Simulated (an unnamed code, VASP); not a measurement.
# Be53C27 (V_Be): VASP beside the unnamed code

Wanted: the spread between two codes on one cell, functional and k mesh. The structure shown is the end of the unnamed-code relaxation below.

Calculated with the unnamed code; plane waves, with VASP 6.6.1 beside it; PBE0.

In doubt: the hybrid run may have settled on a false gap or state, so the values of those runs are not to be relied on; a hybrid run on one k-point, which bears on gaps, levels and energies.

### 1. The structure

The cell holds 80 atoms: 53 Be and 27 C. Its edges and angles: a = 9.134 Å, b = 9.134 Å, c = 9.134 Å, α = 60.0°, β = 60.0°, γ = 60.0°. It derives from Be2C (Be2C (Fm-3m)). Nearest the centre at fractional (0.417, 0.417, 0.417): C68 at 1.96 Å, C76 at 1.96 Å, Be21 at 1.97 Å, C70 at 1.97 Å, Be9 at 1.97 Å, C67 at 1.98 Å, Be25 at 1.98 Å, Be3 at 2.00 Å. The cell carries charge −1.

As a file:

```
Be C
1.0
     0.00000    6.45867    6.45867
     6.45867    0.00000    6.45867
     6.45867    6.45867    0.00000
Be C
53 27
Direct
  0.24890 0.24960 0.24829
  0.08335 0.08406 0.08276
  0.26137 0.26210 0.57002
  0.08326 0.08397 0.41567
  0.24887 0.24957 0.91608
  0.08640 0.08712 0.74617
  0.26138 0.57135 0.26077
  0.08326 0.41697 0.08267
  0.26284 0.57002 0.56871
  0.08661 0.41546 0.41413
  0.25035 0.58276 0.91503
  0.08664 0.41564 0.74972
  0.24887 0.91739 0.24826
  0.08640 0.74747 0.08582
  0.25036 0.91634 0.58145
  0.08664 0.75102 0.41434
  0.25035 0.91649 0.91518
  0.08639 0.74736 0.74606
  0.57064 0.26208 0.26077
  0.41627 0.08397 0.08267
  0.56932 0.26353 0.56872
  0.41473 0.08733 0.41414
  0.58206 0.25106 0.91502
  0.41493 0.08735 0.74971
  0.56934 0.57004 0.26221
  0.41473 0.41544 0.08602
  0.58221 0.58292 0.58160
  0.58219 0.58289 0.91692
  0.41475 0.41547 0.74972
  0.58206 0.91634 0.24975
  0.41493 0.75101 0.08605
  0.58219 0.91824 0.58157
  0.41475 0.75102 0.41417
  0.58197 0.91638 0.91506
  0.41791 0.75024 0.74894
  0.91668 0.24958 0.24826
  0.74676 0.08711 0.08582
  0.91563 0.25107 0.58144
  0.75031 0.08735 0.41433
  0.91578 0.25106 0.91517
  0.74666 0.08709 0.74607
  0.91563 0.58277 0.24975
  0.75030 0.41563 0.08605
  0.91753 0.58290 0.58157
  0.75031 0.41546 0.41417
  0.91567 0.58268 0.91506
  0.74953 0.41862 0.74894
  0.91578 0.91648 0.24974
  0.74666 0.74737 0.08579
  0.91567 0.91637 0.58137
  0.74953 0.75024 0.41731
  0.91586 0.91656 0.91525
  0.74947 0.75019 0.74888
  0.99993 0.00064 0.99934
  0.99998 0.00069 0.33214
  0.99975 0.00046 0.66508
  0.99998 0.33344 0.99939
  0.99991 0.33343 0.33211
  0.99939 0.33457 0.66541
  0.99975 0.66638 0.99915
  0.99938 0.66672 0.33326
  0.99913 0.66656 0.66525
  0.33273 0.00069 0.99939
  0.33271 0.00062 0.33212
  0.33385 0.00010 0.66542
  0.33271 0.33342 0.99931
  0.32835 0.32906 0.32776
  0.32834 0.32905 0.67952
  0.33385 0.66672 0.99880
  0.32834 0.68083 0.32775
  0.33390 0.66673 0.66542
  0.66567 0.00046 0.99915
  0.66601 0.00010 0.33326
  0.66584 0.99985 0.66525
  0.66601 0.33457 0.99880
  0.68012 0.32905 0.32775
  0.66602 0.33461 0.66542
  0.66584 0.66655 0.99854
  0.66602 0.66673 0.33330
  0.66620 0.66691 0.66560
```

### 2. The unnamed code: relaxation, PBE0

The unnamed code runs on its default PAW (the set named soft_2) files.

This run makes the geometry at which the two programs are then compared.

The input, input.yaml:

```yaml
crystal:
  checkpoint: "../qm1_M1.relax.run"
  host: checkpoint
total_charge: -1
basis:
  ecutwfc: 420
  xc_grid: 2
hamiltonian:
  xc: pbe0
kpoints:
  mp_grid: { grid: [1, 1, 1] }
magnetization:
  spin_polarized: true
  initial_magnetization: 1
  spin_locking: { lock_magnetization: hard }
scf:
  occupations: { method: fixed }
  max_iter: 60
output:
  forces: true
  charged_corrections:
    epsilon: 6.97
    static_epsilon: 14.34
    defect_position: [0.416667, 0.416667, 0.416667]
relax:
  f_tol: 0.03
  max_steps: 40
  escape_saddle: false
checkpoint:
  read: "../qm1_M1.relax.run"
  write: "../qm1_M1.hrelax.run"
  compress: false
  write_wavefunctions: true
  write_every: 100000
```

Command:

```
> dft run input.yaml --threads 32 --pin off --max-ram 131891MiB --backend cuda --events-out ev --progress --plain --runs-dir out
```

Numbers of over 12 decimals in the logs are rounded to 6 here.

Log:

```text
Warning: at least one further symmetry operation maps every atom of the structure, as the run holds it, onto an atom to within 2.77e-5 (fractional), and is not used: no operation is sought that the atoms, as the run holds them, miss by more than 2.00e-5, twice crystal.symmetry.tolerance (1.0e-5). The run uses 1 unitary operations. The run imposes no operation that its atoms and lattice do not hold. Figures that only
Warning: checkpoint.read: hamiltonian.xc differs: saved pbesol, current pbe0; the SCF iterates under this deck's functional from the saved state
crystal.checkpoint: the structure is that of <dir>, a `relax` run, at its step 9: its result, under pbesol at a charge of -1 e; 80 atoms read, 0 with a starting moment; this deck's functional is pbe0; crystal.structure_sha256 for this input is
Engine: dft, aarch64-unknown-linux-gnu
Pseudopotentials: kind: paw
Pseudopotential: Be, paw, valence charge 2, recommended cutoff 420 eV (normal), Be.paw
Pseudopotential: C, paw, valence charge 4, recommended cutoff 420 eV (normal), C.paw
Functional definition: PBE0
  parameter a = 0.25
  parameter kappa = 0.804
  parameter beta = 0.066725
  exchange = (1 - a)*pbe_x(kappa = kappa, mu = beta*pi^2/3) + a*exact_x
  correlation = pbe_c(beta = beta)
davidson cushion auto → on  (no smearing: the cushion is to keep the highest requested band from converging to the state above it; pin scf.eigensolver.cushion to override)
device memory: the entry about to start is reckoned to put 4.1 GiB on a device that reports 182.5 GiB free
GPU FFT provider: cuFFT
GPU libraries: cuBLAS 13.8.1, cuFFT 12.4.0, cuSOLVER 12.3.2
GPU matrix products: emulated (plane waves: as basis.precision tells), large ones in fixed point in workspaces of 1.00 GiB
Crystal: 80 atoms, lattice volume = 538.841 Å³
Basis set: ecut = 420 eV, 10489 PW (Γ), exchange–correlation on 128×128×128 points (8 copies of the dense FFT grid, shifted against one another)
Bands: 188, of which v1, the nominal top of the filled ones, is band 108 counted from 1 (107 counted from 0)
Symmetry: 1 space group operations
Space group: P1 (ITA 1), of the structure as read, at distance tolerance 8.1e-5 Å
Magnetic group: BNS 1.1 (UNI 1), of the structure as read, at distance tolerance 8.1e-5 Å
k-points: 1
Non-local potential: Be, projectors of the file, l = 0: 2, l = 1: 2, l = 2: 1
Non-local potential: C, projectors of the file, l = 0: 2, l = 1: 2, l = 2: 1
PAW form: soft (Blöchl's): semilocal exchange-correlation on the pseudo side does not see the compensation charge
PAW frozen core: Be, regenerated for the run's functional, and the local potential with it (the file was generated under x = pbe(κ = 0.804, μ = 0.219515), c = pbe(β = 0.066725))
PAW frozen core: C, regenerated for the run's functional, and the local potential with it (the file was generated under x = pbe(κ = 0.804, μ = 0.219515), c = pbe(β = 0.066725))
PAW one-centre angular grid: Be, 110 points (default); XC on 64 Gauss nodes
PAW one-centre angular grid: C, 110 points (default); XC on 64 Gauss nodes
Initial density: read from a saved state, or passed on in memory by an earlier SCF of this step, an earlier step, the calling program or the single point that the run made first
Starting moments: Σ|m| = 1 μB on 80 of 80 sites; this step starts from the density that it was given
Initial wavefunctions: pseudopotential atomic-orbital guess
GPU buffer pool allocated for 262144 grid points (all kernels)
GPU transforms: local potential and band sums: pruned to the plane-wave sphere, on 64×64×64
Functional: x = pbe(κ = 0.804, μ = 0.219515), c = pbe(β = 0.066725), warm-up for x = 0.75 pbe(κ = 0.804, μ = 0.219515) + 0.25 exact, c = pbe(β = 0.066725)
iter 1 solved again at ethr=7.63e-5 eV; its pass at ethr=1.00e-1 eV (dr2=1.64e-1 eV) is discarded
SCF iter   1: F=—  HF=-11688.798612 eV  |Δ(HF+E_count)|=         —  Δρ=2.53e-3 (↑2.53e-3 ↓2.51e-3)  dr2=1.66e-1  dr2_m=1.28e-5  M=1.000 μB ∫|m|=1.168 μB  Hψ=3056
preconditioner: auto → none  [insulator: Δε(μ)=0.103 eV  Ē_g=13.086 eV  n_scr=112 (ndim 8)  ℏωp=23.5 eV  f_vac=0.000]
SCF iter   2: F=—  HF=-11688.751588 eV  |Δ(HF+E_count)|=   4.70e-2  Δρ=8.38e-4 (↑8.38e-4 ↓8.27e-4)  dr2=1.91e-2  dr2_m=5.88e-6  M=1.000 μB ∫|m|=1.169 μB  Hψ=844
iter 3 solved again at ethr=3.65e-7 eV; its pass at ethr=8.89e-6 eV (dr2=7.85e-4 eV) is discarded
SCF iter   3: F=—  HF=-11688.747363 eV  |Δ(HF+E_count)|=   4.22e-3  Δρ=2.38e-4 (↑2.38e-4 ↓2.31e-4)  dr2=7.88e-4  dr2_m=1.81e-6  M=1.000 μB ∫|m|=1.170 μB  Hψ=1832
SCF iter   4: F=—  HF=-11688.747536 eV  |Δ(HF+E_count)|=   1.73e-4  Δρ=1.30e-4 (↑1.17e-4 ↓1.30e-4)  dr2=1.03e-3  dr2_m=1.24e-6  M=1.000 μB ∫|m|=1.171 μB  Hψ=1153
SCF iter   5: F=—  HF=-11688.747322 eV  |Δ(HF+E_count)|=   2.14e-4  Δρ=5.09e-5 (↑5.09e-5 ↓4.90e-5)  dr2=6.50e-5  dr2_m=5.66e-8  M=1.000 μB ∫|m|=1.171 μB  Hψ=1038
[...]
device memory: the entry about to start is reckoned to put 4.7 GiB (of the 4.8 GiB reckoned in all, the device holds 0.1 GiB already) on a device that reports 182.4 GiB free
GPU FFT provider: cuFFT
GPU libraries: cuBLAS 13.8.1, cuFFT 12.4.0, cuSOLVER 12.3.2
GPU matrix products: emulated (plane waves: as basis.precision tells), large ones in fixed point in workspaces of 1.00 GiB
[...]
GPU buffer pool allocated for 262144 grid points (all kernels)
GPU transforms: local potential and band sums: pruned to the plane-wave sphere, on 64×64×64
Exchange kernel: α = 0.2500, full range, Wigner–Seitz truncation, v(0) = 2295.5441 eV·Å³, q-mesh 1×1×1, nearest image of the exchange supercell L = 9.13 Å, pair-density grid 36×36×36, without the augmentation charges, whose exchange is taken in its separable form (sized by the pseudopotential files, 50×50×50 at the most)
Frozen-core exchange: fock
SCF iter   1: F=—  HF=-11702.576693 eV  |Δ(HF+E_count)|=         —  Δρ=1.16e-5 (↑7.29e-6 ↓1.16e-5)  dr2=2.30e-6  dr2_m=3.09e-8  M=1.000 μB ∫|m|=1.305 μB  Hψ=984
preconditioner: auto → none  [insulator: Δε(μ)=1.200 eV  Ē_g=15.703 eV  n_scr=112 (ndim 8)  ℏωp=23.5 eV  f_vac=0.000]
SCF iter   2: F=—  HF=-11702.576693 eV  |Δ(HF+E_count)|=   1.28e-7  Δρ=8.27e-6 (↑4.26e-6 ↓8.27e-6)  dr2=8.42e-7  dr2_m=2.74e-8  M=1.000 μB ∫|m|=1.305 μB  Hψ=994
SCF iter   3: F=—  HF=-11702.576693 eV  |Δ(HF+E_count)|=   7.52e-8  Δρ=4.10e-6 (↑4.10e-6 ↓1.89e-6)  dr2=1.99e-7  dr2_m=8.55e-9  M=1.000 μB ∫|m|=1.305 μB  Hψ=1194
SCF iter   4: F=-11702.576693 eV  HF=-11702.576693 eV  |Δ(HF+E_count)|=   7.10e-8  Δρ=2.34e-6 (↑2.34e-6 ↓9.01e-7)  dr2=3.53e-8  dr2_m=5.80e-9  M=1.000 μB ∫|m|=1.305 μB  Hψ=935
SCF 3 converged in 4 iterations: F = -11702.576693 eV  dr2 = 3.53e-8
  Residual-converged pass: ⟨swp⟩=2.0  Hψ=586  notcnv=0  max |occ|·‖R‖ = 6.5e-6 eV (tolerance 6.7e-6 eV)  dr2=3.44e-8  dr2_m=5.83e-9  dr2_onsite=9.10e-10  max |Δocc| = 0.0e0
hybrid outer 2: dexx = +4.731e-7 eV, tail = 8.54e-8 eV, Δε = 9.19e-4 eV (about 6.83e-5 eV left of the loop's levels), ΔF = 4.12e-4 eV/Å (tail 3.62e-4)
WARN: the filled states extend beyond the cell (their overlap across the Brillouin zone is 0.025, against 0 in a metal and nearly 1 for localised states). With one k-point a hybrid's gap, moments and forces can then be wrong. Use a denser k-mesh, or a larger cell for a defect
this state was not tested for a lower state beside it, because the functional holds exact exchange (a hybrid, or Hartree-Fock), whose exchange loop this test does not read (fock_operator); the stability check (scf.self_checks: high) cannot read this state: a pseudopotential is PAW: the check reads norm-conserving sets alone
relax step   1: F+E_penalty+E_count = -11702.57669324 eV  Δ(F+E_penalty+E_count) = +0.000e0 eV  max|allowed force component| = 2.945e-2 eV/Å  Δτ_max = 0.0000 Å  (20 SCF iters, accepted)
hybrid SCF converged: 2 outer / 11 inner (+9 warm-up), last move |dexx| = 4.73e-7 eV, tail = 8.54e-8 eV
Magnetization: 1.0000 μB (108.0000 up, 107.0000 down)
Absolute magnetization: 1.3065 μB (∫|ρ↑−ρ↓|, with the PAW one-centre terms)
Spin contamination: 0.0020 ħ² per cell (⟨S²⟩ above its minimum at these occupations)
Per-site moments (μB) at R_I (Å): [(0.000468515, 0.733350), (-0.000853889, 0.767182), (0.026962, 0.769859), (0.000727788, 0.750710), (-0.000881696, 0.767261), (0.027829, 0.765686), (-0.000392395, 0.727733), (-0.000828794, 0.761382), (0.026281, 0.
Free energy (F): -11702.576693 eV
Frozen-core exchange: fock
Harris-Foulkes:  -11702.576693 eV  (|F-HF|=1.97e-8)
Internal energy: -11702.576693 eV  (E = F + TS)
E sigma→0 (E₀):  -11702.576693 eV
Fermi energy:    8.808327 (↑ 8.787801, ↓ 8.808327) eV
--- Per-component energies (eV) ---
  E_band       = 366.383416
  E_kinetic    = 3696.690847
  E_local      = -2404.502893  (includes V_loc(G=0)·N_el)
  E_nonlocal   = 924.941566
  E_hartree    = 771.242652
  E_xc         = -1875.253188
  E_vxc        = -2176.379527  (∫ρ·V_xc dr)
  E_exx        = -489.185133  (= α·E_x^exact, valence–valence)
  E_paw        = -5895.301633  (= ΣΔE_a)
  E_vpaw       = -238.474186  (= ΣTr[D̂ρ^β])
  E_aug_tail   = 0.000184  (compensation charges beyond the density's cutoff)
  E_ewald      = -6430.287865
  E_core_change = -0.921220  (= ΣΔE_core)
  E_smearing   = -0.000000  (= −TS)
  E_closure    = -0.000010  (closes the sum)
  E_deformation_potential = -19.679733  (in the stress; not in F)
  Σ components = -11702.576693   (vs F -11702.576693, Δ=-1.82e-12)
--- Forces (eV/Å), atoms counted from 1 ---
  atom   1  Be     0.00966705     0.00900537     0.00876159
  atom   2  Be     0.00126589     0.00126689     0.00218978
  atom   3  C      0.00201844     0.00167225     0.00156103
  atom   4  Be    -0.00483948    -0.00405326     0.02029076
  atom   5  Be     0.00668440     0.00719772     0.00246164
  atom   6  C     -0.00059046    -0.00047376    -0.00629958
  [... 74 more lines of this table ...]
  max |Σ_I F_I| component: 1.14e-5 eV/Å
--- Charged-cell corrections in eV (Makov–Payne, q = -1.000 e, ε = 14.340) ---
  F (periodic)     = -11702.576693  (uncorrected; the corrections below are reported, never added to it)
  E_corr1          = +0.178207  (monopole, q²α_M/2εL)
  F Makov-Payne    = -11702.398486  (F + E_corr1; no measured alignment; for a localised charge, not one spread in a band: unchecked)
  no potential alignment in this run, which stands beside a crystal: run the host's input off dft write-host-input, and read the two finished runs by dft place-levels (neither reads a slab, a wire or a sheet, whose cell leaves a vacuum)
--- Band table (eV) ---
  k-point 0 ↑: bands = ["-8.0242", "-6.2655", "-6.2234", "-6.2233", "-6.2174", "-6.1100", "-6.1100", "-6.1058", "-5.9534", "-5.5952", "-5.5952", "-5.5763", "-5.5754", "-5.5754", "-5.2498", "-4.0772", 
  k-point 0 ↓: bands = ["-7.9836", "-6.2176", "-6.1755", "-6.1754", "-6.1673", "-6.0648", "-6.0648", "-6.0573", "-5.9069", "-5.5439", "-5.5439", "-5.5247", "-5.5247", "-5.5238", "-5.1968", "-4.0153", 
  guard bands above this table: 18 of the run's 188 bands. The solve was not asked for them (output.publish_guard_bands: true or output.eigenvalues: true publishes all)
--- Relaxed structure (1 steps of the walk, 1 accepted, 0 SCFs on fresh bases) ---
  F+E_penalty+E_count = -11702.57669324 eV   max|allowed force component| = 2.945e-2 eV/Å
  atoms:
    - { symbol: Be, position: [0.248900, 0.249601, 0.248292] }
    - { symbol: Be, position: [0.083346, 0.084056, 0.082759] }
    - { symbol: C, position: [-6.686958841713159e-5, 0.00064119, -0.000663309] }
    - { symbol: Be, position: [0.261373, 0.262102, 0.570024] }
    - { symbol: Be, position: [0.083255, 0.083969, 0.415671] }
    - { symbol: C, position: [-2.0017342447410484e-5, 0.000689908, 0.332138] }
  [... 74 more lines of this table ...]
```

The job ended after 4.2 s (1 × NVIDIA GB200 with 32 threads of Arm Neoverse V2, shared host).

[end of part 1 of 2]

[Lines on the potential files, build, host, timing and source positions are cut from VASP's logs without a mark.]

[Logs are printed without paths, hosts, clocks, repeated set-up lines and the standing remarks that a program may print on its own settings, such as how far it seeks lower states.]

[Hosts, paths, dates, database ids (printed as entryN), source tags and the programs' standing remarks are cut or masked in the printed files.]

[VASP runs that did not converge can be left out without a line of their own.]
